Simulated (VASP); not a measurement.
# HgPd (P4/mmm) in VASP: single point with r2SCAN

Aim: the single point of HgPd with r2SCAN.

All numbers are computed with VASP 6.6.1; they aren't measurements. Logs are shortened: lines on timing, memory, paths and dates and some standing lists are left out, and cuts for length are marked.

## 1. The cell of the first run

Symmetry: P4/mmm, No. 123, tetragonal system. Conventional cell: a = 3.051 Å, b = 3.051 Å, c = 3.760 Å, α = 90.00°, β = 90.00°, γ = 90.00°. Within 3.8 Å of Hg (site symmetry 4/mmm) lie 8 Pd at 2.86 Å and 6 Hg at 3.05 to 3.76 Å. Within 3.8 Å of Pd (site symmetry 4/mmm) lie 8 Hg at 2.86 Å and 6 Pd at 3.05 to 3.76 Å.

## 2. Single point, r2SCAN

File POSCAR:

```
HgPd
1.0
    3.0509341960      0.0000000000      0.0000000000
    0.0000000000      3.0509341960      0.0000000000
    0.0000000000      0.0000000000      3.7603770269
Hg Pd
1 1
Direct
    0.0000000000      0.0000000000      0.0000000000
    0.5000000000      0.5000000000      0.5000000000
```

File INCAR.step1:

```
SYSTEM = HgPd
PREC = Accurate
ENCUT = 520
ISMEAR = 0
SIGMA = 0.1
LREAL = .False.
LASPH = .True.
NELM = 100
NBANDS = 18
GGA = PE
ALGO = Normal
EDIFF = 1E-4
LWAVE = .True.
LCHARG = .False.
```

File INCAR.step2:

```
SYSTEM = HgPd
PREC = Accurate
ENCUT = 520
EDIFF = 1E-6
ISMEAR = 0
SIGMA = 0.1
LREAL = .False.
LASPH = .True.
NELM = 100
ALGO = Normal
ISIF = 2
LWAVE = .False.
LCHARG = .False.
METAGGA = R2SCAN
LMIXTAU = .True.
NBANDS = 18
ISTART = 1
```

File KPOINTS:

```
regular mesh
0
Gamma
  18 18 14
  0 0 0
```

Potentials or basis: VASP PAW PBE potentials, release 64 (Hg, Pd).

The run is started by

```
> cat potpaw_PBE.64/Hg/POTCAR potpaw_PBE.64/Pd/POTCAR > POTCAR
> cp INCAR.step1 INCAR
> mpirun -np 1 vasp_std > vasp.out
> cp INCAR.step2 INCAR
> mpirun -np 1 vasp_std > vasp.out
```

OUTCAR:

```text
SYSTEM = HgPd
   PREC = Accurate
   ENCUT = 520
   EDIFF = 1E-6
   ISMEAR = 0
   LREAL = .False.
   LASPH = .True.
   NELM = 100
   ISIF = 2
   METAGGA = R2SCAN
   ISTART = 1

 ion  position               nearest neighbor table
   1  0.000  0.000  0.000-   2 2.86   2 2.86   2 2.86   2 2.86   2 2.86   2 2.86   2 2.86   2 2.86

   2  0.500  0.500  0.500-   1 2.86   1 2.86   1 2.86   1 2.86   1 2.86   1 2.86   1 2.86   1 2.86

  LATTYP: Found a simple tetragonal cell.
 ALAT       =     3.0509341960
 C/A-ratio  =     1.2325329834

  Lattice vectors:

 A1 = (   3.0509341960,   0.0000000000,   0.0000000000)
 A2 = (   0.0000000000,   3.0509341960,   0.0000000000)
 A3 = (   0.0000000000,   0.0000000000,   3.7603770269)

Analysis of symmetry for initial positions (statically):
=====================================================================
 Subroutine PRICEL returns:
 Original cell was already a primitive cell.

 Routine SETGRP: Setting up the symmetry group for a
 simple tetragonal supercell.

 Subroutine GETGRP returns: Found 16 space group operations
 (whereof 16 operations were pure point group operations)
 out of a pool of 16 trial point group operations.

The static configuration has the point symmetry D_4h.

Analysis of symmetry for dynamics (positions and initial velocities):
=====================================================================
 Subroutine PRICEL returns:
 Original cell was already a primitive cell.

 Routine SETGRP: Setting up the symmetry group for a
 simple tetragonal supercell.

 Subroutine GETGRP returns: Found 16 space group operations
 (whereof 16 operations were pure point group operations)
 out of a pool of 16 trial point group operations.

The dynamic configuration has the point symmetry D_4h.

 Subroutine INISYM returns: Found 16 space group operations
 (whereof 16 operations are pure point group operations),
 and found     1 'primitive' translations

----------------------------------------------------------------------------------------

                                     Primitive cell

  volume of cell :      35.0023

  direct lattice vectors                    reciprocal lattice vectors
     3.050934196  0.000000000  0.000000000     0.327768459  0.000000000  0.000000000
     0.000000000  3.050934196  0.000000000     0.000000000  0.327768459  0.000000000
     0.000000000  0.000000000  3.760377027     0.000000000  0.000000000  0.265930781

  length of vectors
     3.050934196  3.050934196  3.760377027     0.327768459  0.327768459  0.265930781

  position of ions in fractional coordinates (direct lattice)
     0.000000000  0.000000000  0.000000000
     0.500000000  0.500000000  0.500000000

  ion indices of the primitive-cell ions
   primitive index   ion index
                 1           1
                 2           2

----------------------------------------------------------------------------------------

 KPOINTS: regular mesh

Automatic generation of k-mesh.
 Grid dimensions read from file:
 generate k-points for:   18   18   14

 Generating k-lattice:

  Cartesian coordinates                     Fractional coordinates (reciprocal lattice)
     0.018209359  0.000000000  0.000000000     0.055555556  0.000000000  0.000000000
     0.000000000  0.018209359  0.000000000     0.000000000  0.055555556  0.000000000
     0.000000000  0.000000000  0.018995056     0.000000000  0.000000000  0.071428571

  Length of vectors
     0.018209359  0.018209359  0.018995056

  Shift w.r.t. Gamma in fractional coordinates (k-lattice)
     0.000000000  0.000000000  0.000000000

 Subroutine IBZKPT returns following result:
 ===========================================

 Found    440 irreducible k-points:

 Following reciprocal coordinates:
            Coordinates               Weight
  0.000000  0.000000  0.000000      1.000000
  0.055556  0.000000  0.000000      4.000000
  0.111111  0.000000  0.000000      4.000000
  0.166667  0.000000  0.000000      4.000000
  0.222222  0.000000  0.000000      4.000000
  0.277778  0.000000  0.000000      4.000000
[... 16 lines left out ...]
  0.277778  0.111111  0.000000      8.000000
  0.333333  0.111111  0.000000      8.000000
 [... further k-points ...]
   k-points           NKPTS =    440   k-points in BZ     NKDIM =    440   number of bands    NBANDS=     18
   number of dos      NEDOS =    301   number of ions     NIONS =      2
   total plane-waves  NPLWV =  16128
   dimension x,y,z NGX =    24 NGY =   24 NGZ =   28
   dimension x,y,z NGXF=    48 NGYF=   48 NGZF=   56
   ions per type =               1   1
   NGX,Y,Z   is equivalent  to a cutoff of  13.08, 13.08, 12.38 a.u.
   NGXF,Y,Z  is equivalent  to a cutoff of  26.16, 26.16, 24.76 a.u.
 SYSTEM =  HgPd
   PREC   = accura    normal or accurate (medium, high low for compatibility)
   ISTART =      1    job   : 0-new  1-cont  2-samecut
   ICHARG =      0    charge: 1-file 2-atom 10-const
   ISPIN  =      1    spin polarized calculation?
   LNONCOLLINEAR =      F non collinear calculations
   LSORBIT =      F    spin-orbit coupling
   LASPH  =      T    aspherical Exc in radial PAW
   ENCUT  =  520.0 eV  38.22 Ry    6.18 a.u.   5.67  5.67  6.99*2*pi/ulx,y,z
   NELM   =    100;   NELMIN=  2; NELMDL=  0     # of ELM steps
   EDIFF  = 0.1E-05   stopping-criterion for ELM
   LREAL  =      F    real-space projection
   EDIFFG = 0.1E-04   stopping-criterion for IOM
   NSW    =      0    number of steps for IOM
   IBRION =     -1    ionic relax: 0-MD 1-quasi-New 2-CG
   NFREE  =      0    steps in history (QN), initial steepest desc. (CG)
   ISIF   =      2    stress and relaxation
   ISYM   =      2    0-nonsym 1-usesym 2-fastsym
   POTIM  = 0.5000    time-step for ionic-motion
   TEBEG  =    0.0;   TEEND  =   0.0 temperature during run
   PSTRESS=    0.0 pullay stress
   NELECT =      22.0000    total number of electrons
   NUPDOWN=      -1.0000    fix difference up-down
   EMIN   =  10.00;   EMAX   =-10.00  energy-range for DOS
   EFERMI =   0.00;   METHOD = LEGACY
   ISMEAR =     0;   SIGMA  =   0.10  broadening in eV -4-tet -1-fermi 0-gaus
   EFERMI_NEDOS =   21; number of points for ismear=-14 and -15
   IALGO  =     38    algorithm
   IMIX   =      4    mixing-type and parameters
     AMIX     =   0.40;   BMIX     =  1.00
     AMIX_MAG =   1.60;   BMIX_MAG =  1.00
  volume/ion in A,a.u.               =      17.50       118.10
  Fermi-wavevector in a.u.,A,eV,Ry     =   1.402329  2.650018 26.756234  1.966528
  Thomas-Fermi vector in A             =   2.525102
   LORBIT       =      0    0 simple, 1 ext, 2 COOP (PROOUT), +10 PAW based schemes
   METAGGA = R2SCAN    functional components
   LHFCALC =     F    Hartree Fock is set to
   AEXX    =    0.0000 exact exchange contribution
   IVDW    =     0    specifies the selected vdW correction
   LEPSILON=     F    determine dielectric tensor
   LRPA    =     F    only Hartree local field effects (RPA)
 non-spin polarized calculation
 Gauss-broadening in eV      SIGMA  =   0.10
  energy-cutoff  :      520.00
  volume of cell :       35.00
 maximum number of plane-waves:       960
 NGX is ok and might be reduce to    24
   NGX = 11   NGY = 11   NGZ = 13

 number of electron      22.0000001 magnetization

 Free energy of the ion-electron system (eV)
  ---------------------------------------------------
  ext. energy  EPLUGINS =         0.00000000
  ---------------------------------------------------
  free energy    TOTEN  =       -72.70201941 eV

  energy without entropy =      -72.69891919  energy(sigma->0) =      -72.70046930

 E-fermi :   6.5070     XC(G=0): -13.1936

 val. band max:        6.4949863462   @ k =   0.3333   0.2778   0.4286
 cond. band min:       6.5143487326   @ k =   0.3889   0.2222   0.4286
 fundamental gap:      0.0193623864
 Fermi energy:         6.5070110224

 k-point     1 :       0.0000    0.0000    0.0000
  band No.  band energies     occupation
      1      -3.2458      2.00000
      2      -2.3838      2.00000
      3      -2.0212      2.00000
      4      -0.8361      2.00000
      5      -0.8361      2.00000
      6      -0.3856      2.00000
[... 10 lines left out ...]
     17      22.8127      0.00000
     18      23.1196      0.00000

 k-point     2 :       0.0556    0.0000    0.0000
  band No.  band energies     occupation
      1      -3.1814      2.00000
      2      -2.3551      2.00000
      3      -2.0004      2.00000
      4      -0.8565      2.00000
      5      -0.8275      2.00000
      6      -0.4039      2.00000
[... 10 lines left out ...]
     17      22.8633      0.00000
     18      23.3108      0.00000

 k-point     3 :       0.1111    0.0000    0.0000
  band No.  band energies     occupation
      1      -2.9979      2.00000
      2      -2.2641      2.00000
      3      -1.9384      2.00000
      4      -0.9149      2.00000
      5      -0.8025      2.00000
      6      -0.4562      2.00000
[... 10 lines left out ...]
     17      22.9798      0.00000
     18      24.1605      0.00000

 k-point     4 :       0.1667    0.0000    0.0000
  band No.  band energies     occupation
      1      -2.7359      2.00000
      2      -2.0860      2.00000
      3      -1.8352      2.00000
      4      -1.0032      2.00000
      5      -0.7637      2.00000
      6      -0.5353      2.00000
[... 375 lines left out ...]
      4      -1.1412      2.00000
      5      -0.8055      2.00000
      6      -0.6716      2.00000
[... 10 lines left out ...]
     17      23.0193      0.00000
     18      24.1891      0.00000

 k-point    23 :       0.2778    0.1111    0.0000
  band No.  band energies     occupation
      1      -2.0571      2.00000
      2      -1.5688      2.00000
      3      -1.2551      2.00000
      4      -1.2544      2.00000
      5      -0.7852      2.00000
      6      -0.6227      2.00000
[... 10 lines left out ...]
     17      22.1385      0.00000
     18      23.5736      0.00000

 k-point    24 :       0.3333    0.1111    0.0000
  band No.  band energies     occupation
      1      -1.9412      2.00000
      2      -1.4441      2.00000
      3      -1.3609      2.00000
      4      -1.1200      2.00000
      5      -0.7661      2.00000
      6      -0.1485      2.00000
[... 10 lines left out ...]
     17      21.0167      0.00000
     18      22.5019      0.00000

 [... further k-points ...]
[... 5 lines left out ...]
  --------------------------------------------------------------------------------------
  -------------------------------------------------------------------------------------
  Total        0.2664631      0.2664631      0.3010944      0.0000000      0.0000000      0.0000000
  in kB       12.1969311     12.1969311     13.7821256      0.0000000      0.0000000      0.0000000
  external PRESSURE =      12.7253293 kB  Pullay stress =       0.0000000 kB

 VOLUME and BASIS-vectors are now :
 -----------------------------------------------------------------------------
  energy-cutoff  :      520.00
  volume of cell :       35.00
      direct lattice vectors                 reciprocal lattice vectors
     3.050934196  0.000000000  0.000000000     0.327768459  0.000000000  0.000000000
     0.000000000  3.050934196  0.000000000     0.000000000  0.327768459  0.000000000
     0.000000000  0.000000000  3.760377027     0.000000000  0.000000000  0.265930781

 POSITION                                       TOTAL-FORCE (eV/Angst)
 -----------------------------------------------------------------------------------
      0.00000      0.00000      0.00000         0.000000      0.000000      0.000000
      1.52547      1.52547      1.88019         0.000000      0.000000      0.000000
 -----------------------------------------------------------------------------------
    total drift:                                0.000000      0.000000     -0.000000

  FREE ENERGIE OF THE ION-ELECTRON SYSTEM (eV)
  ---------------------------------------------------
  free  energy   TOTEN  =       -72.7020194090 eV

  energy  without entropy=      -72.6989191858  energy(sigma->0) =      -72.70046930
```

Run time: 13 min. Hardware: 1 thread of AMD EPYC 7R13 (Zen 3), shared host; peak memory 0.36 GiB.

Results:

```
Free energy            : -72.7020 eV
Pressure               : 1.3 GPa
Band gap on the k mesh : zero (band 11 reaches 8.65 eV, above the bottom of band 12 at 4.84 eV)
```

Levels at points of the mesh, in eV from the Fermi level:
```csv
k point,band 7,band 8,band 9,band 10,band 11,band 12,band 13,band 14,band 15,band 16
"(0.00, 0.00, 0.00)",-3.42,-2.85,-1.61,-1.61,-1.47,2.74,8.36,8.60,8.60,15.30
"(0.50, 0.00, 0.00)",-3.81,-3.52,-3.46,-2.49,-2.00,0.22,10.07,10.18,11.21,11.46
"(0.50, 0.50, 0.00)",-1.88,-1.81,-1.81,-0.89,0.15,0.15,3.06,6.54,10.43,11.39
"(0.00, 0.00, 0.50)",-5.36,-3.80,-2.40,-2.40,-1.95,-1.61,13.11,13.11,14.64,14.85
"(0.50, 0.00, 0.50)",-3.08,-1.82,-1.60,-1.46,-1.31,-0.64,1.82,4.53,14.39,14.79
"(0.50, 0.50, 0.50)",-4.05,-4.05,-1.78,-0.88,1.49,5.54,5.54,6.63,6.63,7.37
```

Caveat: the PAW data sets were made with another functional, which shifts forces and pressure a little; spin-orbit coupling is left out, which moves the levels of the heavy elements.
